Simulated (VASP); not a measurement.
# PbSe in VASP: notebook, part 2 of 2

VASP 6.6.1. Earlier steps stand in the parts before.

**4. Surface energy, PBEsol**

The input, INCAR.step1:

```
SYSTEM = PbSe
PREC = Accurate
ENCUT = 310
EDIFF = 1E-4
ISMEAR = 0
SIGMA = 0.2
LREAL = .False.
LASPH = .True.
ALGO = Normal
NELM = 120
LWAVE = .False.
LCHARG = .False.
GGA = PS
KPAR = 8
```

The input, KPOINTS.step1:

```
Automatic mesh
0
Gamma
  6 6 18
  0 0 0
```

The input, POSCAR.step1:

```
PbSe
1.0
    4.3096683404      0.0000000000      0.0000000000
    0.0000000000      4.3096683404      0.0000000000
    2.1548341701      2.1548341701      3.0473957081
Pb Se
1 1
Direct
    0.0000000000      0.0000000000      0.0000000000
    0.5000000000      0.5000000000      0.0000000000
```

The input, INCAR.step2:

```
SYSTEM = PbSe
PREC = Accurate
ENCUT = 310
EDIFF = 1E-4
ISMEAR = 0
SIGMA = 0.2
LREAL = .False.
LASPH = .True.
ALGO = Normal
NELM = 120
LWAVE = .False.
LCHARG = .False.
GGA = PS
KPAR = 8
LVHAR = .True.
LVACPOTAV = .True.
LDIPOL = .True.
IDIPOL = 3
DIPOL = 0.5 0.5 0.5
```

The input, KPOINTS.step2:

```
Automatic mesh
0
Gamma
  6 6 1
  0 0 0
```

The input, POSCAR.step2:

```
PbSe
1.0
    4.3096683404      0.0000000000      0.0000000000
    0.0000000000      4.3096683404      0.0000000000
    0.0000000000      0.0000000000     24.2369785397
Pb Se
6 6
Direct
    0.2500000000      0.2500000000      0.1856667073
    0.7500000000      0.7500000000      0.3114000243
    0.2500000000      0.2500000000      0.4371333414
    0.7500000000      0.7500000000      0.5628666586
    0.2499999999      0.2499999999      0.6885999757
    0.7499999999      0.7499999999      0.8143332927
    0.7500000000      0.7500000000      0.1856667073
    0.2500000000      0.2500000000      0.3114000243
    0.7500000000      0.7500000000      0.4371333414
    0.2500000000      0.2500000000      0.5628666586
    0.7499999999      0.7499999999      0.6885999757
    0.2499999999      0.2499999999      0.8143332927
```

Potentials or basis: VASP PAW PBE potentials, release 64 (Pb_d, Se).

The run is started by

```bash
cat potpaw_PBE.64/Pb_d/POTCAR potpaw_PBE.64/Se/POTCAR > POTCAR
cp INCAR.step1 INCAR
cp KPOINTS.step1 KPOINTS
cp POSCAR.step1 POSCAR
mpirun -np 8 vasp_std > vasp.out
rm WAVECAR CHG
cp INCAR.step2 INCAR
cp KPOINTS.step2 KPOINTS
cp POSCAR.step2 POSCAR
mpirun -np 8 vasp_std > vasp.out
```

OUTCAR:

```text
SYSTEM = PbSe
   PREC = Accurate
   ENCUT = 310
   EDIFF = 1E-4
   ISMEAR = 0
   LREAL = .False.
   LASPH = .True.
   NELM = 120
   GGA = PS

 Found     10 irreducible k-points:

 Following reciprocal coordinates:
            Coordinates               Weight
  0.000000  0.000000  0.000000      1.000000
  0.166667  0.000000  0.000000      4.000000
  0.333333  0.000000  0.000000      4.000000
  0.500000  0.000000  0.000000      2.000000
  0.166667  0.166667  0.000000      4.000000
  0.333333  0.166667  0.000000      8.000000
   k-points           NKPTS =     10   k-points in BZ     NKDIM =     10   number of bands    NBANDS=     72
   number of dos      NEDOS =    301   number of ions     NIONS =     12
   total plane-waves  NPLWV = 109760
   dimension x,y,z NGX =    28 NGY =   28 NGZ =  140
   dimension x,y,z NGXF=    56 NGYF=   56 NGZF=  280
   ions per type =               6   6
   NGX,Y,Z   is equivalent  to a cutoff of  10.80, 10.80,  9.60 a.u.
   NGXF,Y,Z  is equivalent  to a cutoff of  21.60, 21.60, 19.21 a.u.
 SYSTEM =  PbSe
   PREC   = accura    normal or accurate (medium, high low for compatibility)
   ISTART =      0    job   : 0-new  1-cont  2-samecut
   ICHARG =      2    charge: 1-file 2-atom 10-const
   ISPIN  =      1    spin polarized calculation?
   LNONCOLLINEAR =      F non collinear calculations
   LSORBIT =      F    spin-orbit coupling
   LASPH  =      T    aspherical Exc in radial PAW
   ENCUT  =  310.0 eV  22.78 Ry    4.77 a.u.   6.19  6.19 34.79*2*pi/ulx,y,z
   NELM   =    120;   NELMIN=  2; NELMDL= -5     # of ELM steps
   EDIFF  = 0.1E-03   stopping-criterion for ELM
   LREAL  =      F    real-space projection
   EDIFFG = 0.1E-02   stopping-criterion for IOM
   NSW    =      0    number of steps for IOM
   IBRION =     -1    ionic relax: 0-MD 1-quasi-New 2-CG
   NFREE  =      0    steps in history (QN), initial steepest desc. (CG)
   ISIF   =      2    stress and relaxation
   ISYM   =      2    0-nonsym 1-usesym 2-fastsym
   POTIM  = 0.5000    time-step for ionic-motion
   TEBEG  =    0.0;   TEEND  =   0.0 temperature during run

   SCALEE = 1.0000    scale energy and forces
   PSTRESS=    0.0 pullay stress
[... 30 lines left out ...]
   NGX = 13   NGY = 13   NGZ = 69

 added-field ion interaction          0.000000 eV  (added to PSCEN)

 number of electron     120.0000023 magnetization

 DIPCOR: dipole corrections for dipol
 direction  3 min pos     1,
 dipolmoment           0.000000      0.000000     -0.000000 electrons x Angstroem
 Tr[quadrupol]      -267.187296

 energy correction for charged system         0.000000 eV

 dipol+quadrupol energy correction           -0.000000 eV

 added-field ion interaction         -0.000000 eV  (added to PSCEN)

 Free energy of the ion-electron system (eV)
  ---------------------------------------------------
  ext. energy  EPLUGINS =         0.00000000
  ---------------------------------------------------
  free energy    TOTEN  =       -52.80614565 eV

  energy without entropy =      -52.80467682  energy(sigma->0) =      -52.80541124

 E-fermi :   2.8760     XC(G=0):  -7.8225

 val. band max:        2.5361785325   @ k =   0.5000   0.0000   0.0000
 cond. band min:       3.2134349199   @ k =   0.5000   0.0000   0.0000
 fundamental gap:      0.6772563874
 Fermi energy:         2.8759503830

 k-point     1 :       0.0000    0.0000    0.0000
  band No.  band energies     occupation
      1     -14.1727      2.00000
      2     -14.1680      2.00000
      3     -14.1471      2.00000
      4     -14.0801      2.00000
      5     -14.0739      2.00000
      6     -14.0739      2.00000
[... 439 lines left out ...]
     71       6.4392      0.00000
     72       6.5165      0.00000

 [... further k-points ...]
[... 5 lines left out ...]
  --------------------------------------------------------------------------------------
  -------------------------------------------------------------------------------------
  Total       -1.7422695     -1.7422695     -3.6699089      0.0000000      0.0000000      0.0000000
  in kB       -6.2009715     -6.2009715    -13.0616994      0.0000000      0.0000000      0.0000000
  external PRESSURE =      -8.4878808 kB  Pullay stress =       0.0000000 kB

 VOLUME and BASIS-vectors are now :
 -----------------------------------------------------------------------------
  energy-cutoff  :      310.00
  volume of cell :      450.16
      direct lattice vectors                 reciprocal lattice vectors
     4.309668340  0.000000000  0.000000000     0.232036417  0.000000000  0.000000000
     0.000000000  4.309668340  0.000000000     0.000000000  0.232036417  0.000000000
     0.000000000  0.000000000 24.236978540     0.000000000  0.000000000  0.041259268

 POSITION                                       TOTAL-FORCE (eV/Angst)
 -----------------------------------------------------------------------------------
      1.07742      1.07742      4.50000        -0.000000     -0.000000      0.402942
      3.23225      3.23225      7.54740         0.000000      0.000000     -0.342872
      1.07742      1.07742     10.59479         0.000000     -0.000000      0.069511
      3.23225      3.23225     13.64219         0.000000     -0.000000     -0.069511
      1.07742      1.07742     16.68958         0.000000      0.000000      0.342872
      3.23225      3.23225     19.73698         0.000000      0.000000     -0.402942
      3.23225      3.23225      4.50000        -0.000000     -0.000000      0.156614
      1.07742      1.07742      7.54740         0.000000     -0.000000     -0.339123
      3.23225      3.23225     10.59479         0.000000     -0.000000      0.094990
      1.07742      1.07742     13.64219         0.000000     -0.000000     -0.094990
      3.23225      3.23225     16.68958        -0.000000     -0.000000      0.339123
      1.07742      1.07742     19.73698         0.000000     -0.000000     -0.156614
 -----------------------------------------------------------------------------------
    total drift:                                0.000001      0.000001     -0.000001

  FREE ENERGIE OF THE ION-ELECTRON SYSTEM (eV)
  ---------------------------------------------------
  free  energy   TOTEN  =       -52.8061456543 eV

  energy  without entropy=      -52.8046768220  energy(sigma->0) =      -52.80541124
```

OSZICAR.step1:

```text
N       E                     dE             d eps       ncg     rms          rms(c)
DAV:   1     0.131602397290E+03    0.13160E+03   -0.72824E+03  1800   0.986E+02
DAV:   2    -0.299138264030E+00   -0.13190E+03   -0.12901E+03  1972   0.298E+02
DAV:   3    -0.902559471190E+01   -0.87265E+01   -0.86556E+01  2332   0.829E+01
DAV:   4    -0.917102834670E+01   -0.14543E+00   -0.14539E+00  1958   0.136E+01
DAV:   5    -0.917603639892E+01   -0.50081E-02   -0.50079E-02  2360   0.218E+00    0.271E+00
DAV:   6    -0.892563569516E+01    0.25040E+00   -0.65239E-01  2654   0.666E+00    0.157E+00
DAV:   7    -0.891802430636E+01    0.76114E-02   -0.10291E-01  2052   0.184E+00    0.818E-01
DAV:   8    -0.891855920239E+01   -0.53490E-03   -0.10219E-02  2074   0.130E+00    0.114E-01
DAV:   9    -0.891826960583E+01    0.28960E-03   -0.19895E-03  2572   0.492E-01    0.448E-02
DAV:  10    -0.891829467066E+01   -0.25065E-04   -0.12950E-04  1382   0.816E-02
   1 F= -.89182947E+01 E0= -.89176028E+01  d E =-.138376E-02
```

Wall time 38 s (8 MPI ranks of AMD EPYC 9R45 (Zen 5), shared host); peak memory 0.35 GiB.

These settings aren't checked as converged: the numbers below hold their error.

What came out:

* Free energy: -52.8061 eV
* Largest force: 0.403 eV/Å
* Band gap on the k mesh: 0.68 eV, direct

Caveat: the PAW data sets were made with another functional, which shifts forces and pressure a little; spin-orbit coupling is left out, which as a rule narrows the gap of such compounds by several tenths of an eV.

**5. Surface energy, PBEsol**

INCAR.step1 is that of step 4.

KPOINTS.step1 is that of step 4.

POSCAR.step1 is that of step 4.

INCAR.step2 is that of step 4.

KPOINTS.step2 is that of step 4.

The input, POSCAR.step2:

```
PbSe
1.0
    4.3096683404      0.0000000000      0.0000000000
    0.0000000000      4.3096683404      0.0000000000
    0.0000000000      0.0000000000     27.2843742490
Pb Se
7 7
Direct
    0.2500000000      0.2500000000      0.1649295659
    0.7500000000      0.7500000000      0.2766197106
    0.2500000000      0.2500000000      0.3883098553
    0.7500000000      0.7500000000      0.5000000000
    0.2499999999      0.2499999999      0.6116901447
    0.7499999999      0.7499999999      0.7233802894
    0.2499999999      0.2499999999      0.8350704341
    0.7500000000      0.7500000000      0.1649295659
    0.2500000000      0.2500000000      0.2766197106
    0.7500000000      0.7500000000      0.3883098553
    0.2500000000      0.2500000000      0.5000000000
    0.7499999999      0.7499999999      0.6116901447
    0.2499999999      0.2499999999      0.7233802894
    0.7499999999      0.7499999999      0.8350704341
```

Potentials or basis: VASP PAW PBE potentials, release 64 (Pb_d, Se).

The run is started by

```bash
cat potpaw_PBE.64/Pb_d/POTCAR potpaw_PBE.64/Se/POTCAR > POTCAR
cp INCAR.step1 INCAR
cp KPOINTS.step1 KPOINTS
cp POSCAR.step1 POSCAR
mpirun -np 8 vasp_std > vasp.out
rm WAVECAR CHG
cp INCAR.step2 INCAR
cp KPOINTS.step2 KPOINTS
cp POSCAR.step2 POSCAR
mpirun -np 8 vasp_std > vasp.out
```

OUTCAR:

```text
SYSTEM = PbSe
   PREC = Accurate
   ENCUT = 310
   EDIFF = 1E-4
   ISMEAR = 0
   LREAL = .False.
   LASPH = .True.
   NELM = 120
   GGA = PS

 Found     10 irreducible k-points:

 Following reciprocal coordinates:
            Coordinates               Weight
  0.000000  0.000000  0.000000      1.000000
  0.166667  0.000000  0.000000      4.000000
  0.333333  0.000000  0.000000      4.000000
  0.500000  0.000000  0.000000      2.000000
  0.166667  0.166667  0.000000      4.000000
  0.333333  0.166667  0.000000      8.000000
   k-points           NKPTS =     10   k-points in BZ     NKDIM =     10   number of bands    NBANDS=     84
   number of dos      NEDOS =    301   number of ions     NIONS =     14
   total plane-waves  NPLWV = 125440
   dimension x,y,z NGX =    28 NGY =   28 NGZ =  160
   dimension x,y,z NGXF=    56 NGYF=   56 NGZF=  320
   ions per type =               7   7
   NGX,Y,Z   is equivalent  to a cutoff of  10.80, 10.80,  9.75 a.u.
   NGXF,Y,Z  is equivalent  to a cutoff of  21.60, 21.60, 19.50 a.u.
[... 599 lines left out ...]

------------------------ aborting loop because EDIFF is reached ----------------------------------------

  FORCE on cell =-STRESS in cart. coord.  units (eV):
  Direction    XX          YY          ZZ          XY          YZ          ZX
  --------------------------------------------------------------------------------------
  -------------------------------------------------------------------------------------
  Total       -1.7962242     -1.7962242     -3.7350018     -0.0000000     -0.0000000      0.0000000
  in kB       -5.6789680     -5.6789680    -11.8086350     -0.0000000     -0.0000000      0.0000000
  external PRESSURE =      -7.7221904 kB  Pullay stress =       0.0000000 kB

 VOLUME and BASIS-vectors are now :
 -----------------------------------------------------------------------------
  energy-cutoff  :      310.00
  volume of cell :      506.76
      direct lattice vectors                 reciprocal lattice vectors
     4.309668340  0.000000000  0.000000000     0.232036417  0.000000000  0.000000000
     0.000000000  4.309668340  0.000000000     0.000000000  0.232036417  0.000000000
     0.000000000  0.000000000 27.284374249     0.000000000  0.000000000  0.036651015

 POSITION                                       TOTAL-FORCE (eV/Angst)
 -----------------------------------------------------------------------------------
      1.07742      1.07742      4.50000        -0.000000     -0.000000      0.399480
      3.23225      3.23225      7.54740        -0.000000     -0.000000     -0.338739
      1.07742      1.07742     10.59479        -0.000000      0.000000      0.045496
      3.23225      3.23225     13.64219         0.000000      0.000000      0.000000
      1.07742      1.07742     16.68958        -0.000000      0.000000     -0.045496
      3.23225      3.23225     19.73698         0.000000      0.000000      0.338739
      1.07742      1.07742     22.78437         0.000000     -0.000000     -0.399480
      3.23225      3.23225      4.50000        -0.000000     -0.000000      0.158689
      1.07742      1.07742      7.54740         0.000000      0.000000     -0.334914
      3.23225      3.23225     10.59479        -0.000000     -0.000000      0.072879
      1.07742      1.07742     13.64219         0.000000     -0.000000      0.000000
      3.23225      3.23225     16.68958        -0.000000     -0.000000     -0.072879
      1.07742      1.07742     19.73698         0.000000     -0.000000      0.334914
      3.23225      3.23225     22.78437         0.000000     -0.000000     -0.158689
 -----------------------------------------------------------------------------------
    total drift:                               -0.000002     -0.000002      0.000001

  FREE ENERGIE OF THE ION-ELECTRON SYSTEM (eV)
  ---------------------------------------------------
  free  energy   TOTEN  =       -61.7239665405 eV

  energy  without entropy=      -61.7193267115  energy(sigma->0) =      -61.72164663
```

Run time: 49 s. Hardware: 8 MPI ranks of AMD EPYC 9R45 (Zen 5), shared host; peak memory 0.4 GiB.

The run converged, but some of its settings lie outside the range that counts as converged, so its numbers aren't taken as properties of the slab.

Results:

| Quantity | Value |
| --- | --- |
| Free energy | -61.7240 eV |
| Largest force | 0.399 eV/Å |
| Band gap on the k mesh | 0.46 eV, direct |

Caveat: the PAW data sets were made with another functional, which shifts forces and pressure a little; spin-orbit coupling is left out, which as a rule narrows the gap of such compounds by several tenths of an eV.
